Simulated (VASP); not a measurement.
# LaZn (Pm-3m) in VASP: further runs, part 2 of 2

VASP 6.6.1. The steps go on from the part before.

## Step 6: Relaxation of cell and atoms, LDA

This run uses another cell than the first one, of 26.37 Å³/atom, 1.127 times its volume.

Input file INCAR:

```
SYSTEM = LaZn
  PREC = Accurate
  ENCUT = 600
  EDIFF = 1E-6
  ISMEAR = 0
  SIGMA = 0.05
  LREAL = .FALSE.
  LASPH = .TRUE.
  NELM = 100
  ALGO = Normal
  ISIF = 3
  LWAVE = .FALSE.
  LCHARG = .FALSE.
  GGA = CA
  IBRION = 2
  NSW = 60
  EDIFFG = -0.001
```

Input file KPOINTS:

```
regular mesh
0
G
  5 5 5
  0 0 0
```

Input file POSCAR:

```
LaZn
1.0
    3.7500000000      0.0000000000      0.0000000000
    0.0000000000      3.7500000000      0.0000000000
    0.0000000000      0.0000000000      3.7500000000
La Zn
1 1
Direct
    0.5000000000      0.5000000000      0.5000000000
    0.0000000000      0.0000000000      0.0000000000
```

Potentials or basis: VASP PAW LDA potentials, release 64 (La, Zn).

Launch:

```
cat potpaw_LDA.64/La/POTCAR potpaw_LDA.64/Zn/POTCAR > POTCAR
mpirun -np 1 vasp_std > vasp.out
```

Run time: 65 s. Hardware: 1 thread of Intel Xeon Platinum 8488C (Sapphire Rapids), shared host; peak memory 0.16 GiB.

Results (log left out):

- Free energy: -8.0399 eV
- Relaxed volume: 23.90 Å³/atom
- Relaxed cell: a = 3.629 Å, b = 3.629 Å, c = 3.629 Å, α = 90.00°, β = 90.00°, γ = 90.00°
- Space group after relaxing (to 0.05 Å): Pm-3m (No. 221)
- Energy gained by relaxing: 39.3 meV/atom
- Ionic steps: 18
- Pressure after relaxing: 0.0 GPa
- Band gap on the k mesh: none (metal or under the smearing width)

The path:
```tsv
step	energy change (eV)	largest force (eV/Å)	pressure (GPa)	volume (Å³)
1	0.0000	0.0000	-4.69	52.73
2	-0.0765	0.0000	0.92	47.06
3	-0.0787	0.0000	0.03	47.78
4	-0.0787	0.0000	-0.10	47.87
5	-0.0787	0.0000	-0.07	47.87
6	-0.0787	0.0000	-0.09	47.87
7	-0.0787	0.0000	-0.08	47.87
8	-0.0787	0.0000	-0.09	47.87
9	-0.0787	0.0000	-0.08	47.87
10	-0.0787	0.0000	-0.09	47.87
11	-0.0787	0.0000	-0.07	47.86
12	-0.0787	0.0000	-0.08	47.86
13	-0.0787	0.0000	-0.07	47.85
14	-0.0787	0.0000	-0.03	47.84
15	-0.0787	0.0000	-0.03	47.82
16	-0.0787	0.0000	0.04	47.76
17	-0.0787	0.0000	0.02	47.79
18	-0.0787	0.0000	0.01	47.80
```

Final structure:
```cif
data_structure
_symmetry_space_group_name_H-M 'P 1'
_symmetry_Int_Tables_number 1
_cell_length_a 3.6292
_cell_length_b 3.6292
_cell_length_c 3.6292
_cell_angle_alpha 90.000
_cell_angle_beta 90.000
_cell_angle_gamma 90.000
_cell_volume 47.80
loop_
_atom_site_label
_atom_site_type_symbol
_atom_site_fract_x
_atom_site_fract_y
_atom_site_fract_z
_atom_site_occupancy
La1 La 0.50000 0.50000 0.50000 1
Zn1 Zn 0.00000 0.00000 0.00000 1
```

Levels at points of the mesh, in eV from the Fermi level:
| k point | band 10 | band 11 | band 12 | band 13 | band 14 | band 15 |
| --- | --- | --- | --- | --- | --- | --- |
| (0.00, 0.00, 0.00) | -6.29 | -0.51 | -0.51 | 1.80 | 1.80 | 1.80 |

## Step 7: Relaxation of cell and atoms, PBEsol

This run uses another cell than the first one, of 26.37 Å³/atom, 1.127 times its volume.

Input file INCAR:

```
PREC     = Accurate       # precision mode
ENCUT    = 600            # plane-wave cutoff, eV
EDIFF    = 1E-6           # SCF threshold, eV
ISMEAR   = 0              # smearing method
SIGMA    = 0.05           # smearing width, eV
LREAL    = False          # projectors in reciprocal space
LASPH    = True           # aspherical terms in the spheres
NELM     = 80             # most SCF steps
ALGO     = Normal         # electronic algorithm
ISIF     = 3              # what is computed and relaxed
LWAVE    = False          # write WAVECAR
LCHARG   = False          # write CHGCAR
GGA      = PS             # functional
IBRION   = 2              # ionic algorithm
NSW      = 60             # ionic steps
EDIFFG   = -0.001         # ionic threshold
```

Input file KPOINTS:

```
regular mesh
0
Gamma
  5 5 5
```

POSCAR is that of step 6.

Potentials or basis: VASP PAW PBE potentials, release 64 (La, Zn).

Launch:

```
cat potpaw_PBE.64/La/POTCAR potpaw_PBE.64/Zn/POTCAR > POTCAR
mpirun -np 1 vasp_std > vasp.out
```

OUTCAR:

```text
PREC = Accurate
   ENCUT = 600
   EDIFF = 1E-6
   ISMEAR = 0
   LREAL = False
   LASPH = True
   NELM = 80
   ISIF = 3
   GGA = PS
   IBRION = 2
   NSW = 60
   EDIFFG = -0.001

 ion  position               nearest neighbor table
   1  0.500  0.500  0.500-   2 3.25   2 3.25   2 3.25   2 3.25   2 3.25   2 3.25   2 3.25   2 3.25

   2  0.000  0.000  0.000-   1 3.25   1 3.25   1 3.25   1 3.25   1 3.25   1 3.25   1 3.25   1 3.25

  LATTYP: Found a simple cubic cell.
 ALAT       =     3.7500000000

  Lattice vectors:

 A1 = (   3.7500000000,   0.0000000000,   0.0000000000)
 A2 = (   0.0000000000,   3.7500000000,   0.0000000000)
 A3 = (   0.0000000000,   0.0000000000,   3.7500000000)

Analysis of symmetry for initial positions (statically):
=====================================================================
 Subroutine PRICEL returns:
 Original cell was already a primitive cell.

 Routine SETGRP: Setting up the symmetry group for a
 simple cubic supercell.

 Subroutine GETGRP returns: Found 48 space group operations
[... 9 lines left out ...]

 Routine SETGRP: Setting up the symmetry group for a
 simple cubic supercell.

 Subroutine GETGRP returns: Found 48 space group operations
[... 11 lines left out ...]
                                     Primitive cell

  volume of cell :      52.7344

  direct lattice vectors                    reciprocal lattice vectors
     3.750000000  0.000000000  0.000000000     0.266666667  0.000000000  0.000000000
     0.000000000  3.750000000  0.000000000     0.000000000  0.266666667  0.000000000
     0.000000000  0.000000000  3.750000000     0.000000000  0.000000000  0.266666667

  length of vectors
     3.750000000  3.750000000  3.750000000     0.266666667  0.266666667  0.266666667

  position of ions in fractional coordinates (direct lattice)
     0.500000000  0.500000000  0.500000000
     0.000000000  0.000000000  0.000000000

  ion indices of the primitive-cell ions
   primitive index   ion index
                 1           1
                 2           2

[... 73 lines left out ...]
   IALGO  =     38    algorithm
   IMIX   =      4    mixing-type and parameters
     AMIX     =   0.40;   BMIX     =  1.00
     AMIX_MAG =   1.60;   BMIX_MAG =  1.00
  volume/ion in A,a.u.               =      26.37       177.93
  Fermi-wavevector in a.u.,A,eV,Ry     =   1.241517  2.346128 20.971553  1.541366
  Thomas-Fermi vector in A             =   2.375912
   LORBIT       =      0    0 simple, 1 ext, 2 COOP (PROOUT), +10 PAW based schemes
   GGA     = PS    functional components
   LHFCALC =     F    Hartree Fock is set to
   AEXX    =    0.0000 exact exchange contribution
   IVDW    =     0    specifies the selected vdW correction
   LEPSILON=     F    determine dielectric tensor
   LRPA    =     F    only Hartree local field effects (RPA)
 conjugate gradient relaxation of ions
 non-spin polarized calculation
 Gauss-broadening in eV      SIGMA  =   0.05
  energy-cutoff  :      600.00
  volume of cell :       52.73
 maximum number of plane-waves:      1791
 NGX is ok and might be reduce to    30
   NGX = 15   NGY = 15   NGZ = 15

--------------------------------------- Ionic step        1  -------------------------------------------

 number of electron      23.0000023 magnetization

 Free energy of the ion-electron system (eV)
  ---------------------------------------------------
  ext. energy  EPLUGINS =         0.00000000
  ---------------------------------------------------
  free energy    TOTEN  =        -7.49911834 eV

  energy without entropy =       -7.49438401  energy(sigma->0) =       -7.49675117

------------------------ aborting loop because EDIFF is reached ----------------------------------------

  FORCE on cell =-STRESS in cart. coord.  units (eV):
  Direction    XX          YY          ZZ          XY          YZ          ZX
  --------------------------------------------------------------------------------------
  -------------------------------------------------------------------------------------
  Total       -0.9738301     -0.9738301     -0.9738301      0.0000000     -0.0000000      0.0000000
  in kB      -29.5869332    -29.5869332    -29.5869332      0.0000000     -0.0000000      0.0000000
  external PRESSURE =     -29.5869332 kB  Pullay stress =       0.0000000 kB
[... 167 lines left out ...]
--------------------------------------- Ionic step        6  -------------------------------------------

 number of electron      22.9999994 magnetization

 Free energy of the ion-electron system (eV)
  ---------------------------------------------------
  ext. energy  EPLUGINS =         0.00000000
  ---------------------------------------------------
  free energy    TOTEN  =        -7.53031708 eV

  energy without entropy =       -7.52776114  energy(sigma->0) =       -7.52903911

 E-fermi :   6.6779     XC(G=0): -10.5429

 val. band max:        6.6297277552   @ k =   0.4000   0.0000   0.0000
 cond. band min:       6.7209635179   @ k =   0.2000   0.2000   0.2000
 fundamental gap:      0.0912357626
 Fermi energy:         6.6778982891

 k-point     1 :       0.0000    0.0000    0.0000
  band No.  band energies     occupation
      1     -26.0102      2.00000
      2      -9.3045      2.00000
      3      -9.3045      2.00000
      4      -9.3045      2.00000
      5      -0.5075      2.00000
      6      -0.5075      2.00000
      7      -0.3395      2.00000
      8      -0.3395      2.00000
      9      -0.3395      2.00000
     10       0.4397      2.00000
     11       6.1755      2.00000
     12       6.1755      2.00000
     13       8.5751      0.00000
     14       8.5751      0.00000
[... 190 lines left out ...]
  FREE ENERGIE OF THE ION-ELECTRON SYSTEM (eV)
  ---------------------------------------------------
  free  energy   TOTEN  =        -7.5303170846 eV

  energy  without entropy=       -7.5277611396  energy(sigma->0) =       -7.52903911

 reached required accuracy - stopping structural energy minimisation
```

OSZICAR:

```text
N       E                     dE             d eps       ncg     rms          rms(c)
DAV:   1     0.177919518077E+03    0.17792E+03   -0.10489E+04   300   0.249E+03
DAV:   2     0.174754561674E+02   -0.16044E+03   -0.15910E+03   452   0.337E+02
DAV:   3    -0.659559863446E+01   -0.24071E+02   -0.23772E+02   506   0.141E+02
DAV:   4    -0.776314533939E+01   -0.11675E+01   -0.11286E+01   530   0.252E+01
[... 50 lines left out ...]
   5 F= -.75303168E+01 E0= -.75290360E+01  d E =-.123876E-04
       N       E                     dE             d eps       ncg     rms          rms(c)
DAV:   1    -0.753032156416E+01   -0.46186E-05   -0.84047E-05   405   0.122E-01    0.142E-02
DAV:   2    -0.753031763714E+01    0.39270E-05   -0.22140E-05   427   0.718E-02    0.497E-03
DAV:   3    -0.753031708455E+01    0.55259E-06   -0.17103E-06   339   0.196E-02
   6 F= -.75303171E+01 E0= -.75290391E+01  d E =-.126531E-04
```

It took 52 s on 1 thread of Intel Xeon Platinum 8488C (Sapphire Rapids), shared host; peak memory 0.18 GiB.

What came out:

```yaml
Free_energy: -7.5303 eV
Relaxed_volume: 24.76 Å³/atom
Relaxed_cell: a = 3.672 Å, b = 3.672 Å, c = 3.672 Å, α = 90.00°, β = 90.00°, γ = 90.00°
Space_group_after_relaxing_to_0.05_Å: Pm-3m (No. 221)
Energy_gained_by_relaxing: 15.6 meV/atom
Ionic_steps: 6
Pressure_after_relaxing: 0.0 GPa
Band_gap_on_the_k_mesh: none (metal or under the smearing width)
```

The path:
```csv
step,energy change (eV),largest force (eV/Å),pressure (GPa),volume (Å³)
1,0.0000,0.0000,-2.96,52.73
2,-0.0306,0.0000,0.47,49.10
3,-0.0312,0.0000,-0.03,49.52
4,-0.0312,0.0000,0.06,49.46
5,-0.0312,0.0000,-0.01,49.53
6,-0.0312,0.0000,-0.01,49.52
```

Final structure:
```xyz
2
Lattice="3.6723 0.0000 0.0000 0.0000 3.6723 0.0000 0.0000 0.0000 3.6723" Properties=species:S:1:pos:R:3 pbc="T T T"
La    1.8361    1.8361    1.8361
Zn    0.0000    0.0000    0.0000
```

Caveat: the PAW data sets were made with another functional, which shifts forces and pressure a little. The run has no spin-orbit coupling, so splittings on La are missing.

## Step 8: Summary

| task | level | potentials or basis | cell | cutoff (eV) | gap on the mesh (eV) | pressure (GPa) | relaxed volume (Å³/atom) |
| --- | --- | --- | --- | --- | --- | --- | --- |
| single point | PBEsol+D3(BJ) | VASP PAW PBE potentials, release 64 (La, Zn) | Pm-3m, 23.39 Å³/atom | 520 | none | 0.0 | - |
| single point | LDA | VASP PAW LDA potentials, release 64 (La, Zn) | Pm-3m, 23.87 Å³/atom | 520 | none | 0.1 | - |
| single point | PBEsol | VASP PAW PBE potentials, release 64 (La, Zn) | Pm-3m, 24.77 Å³/atom | 520 | none | 0.0 | - |
| relaxation of cell and atoms | PBEsol+D3(BJ) | VASP PAW PBE potentials, release 64 (La, Zn) | relaxed | 600 | none | 0.0 | 23.41 |
| relaxation of cell and atoms | LDA | VASP PAW LDA potentials, release 64 (La, Zn) | relaxed | 600 | none | 0.0 | 23.90 |
| relaxation of cell and atoms | PBEsol | VASP PAW PBE potentials, release 64 (La, Zn) | relaxed | 600 | none | 0.0 | 24.76 |

Alike in all rows: no spin polarisation; k mesh 5 × 5 × 5; smearing gaussian 0.05 eV.

Caveats: the PAW data sets were made with another functional, which shifts forces and pressure a little (some runs); pairwise dispersion overbinds metals, which lowers pressure and volume (some runs); the volume moved by -11 % from the deposited cell, more than functionals usually miss (some runs).

Absolute energies hang on the potentials; compare differences alone.
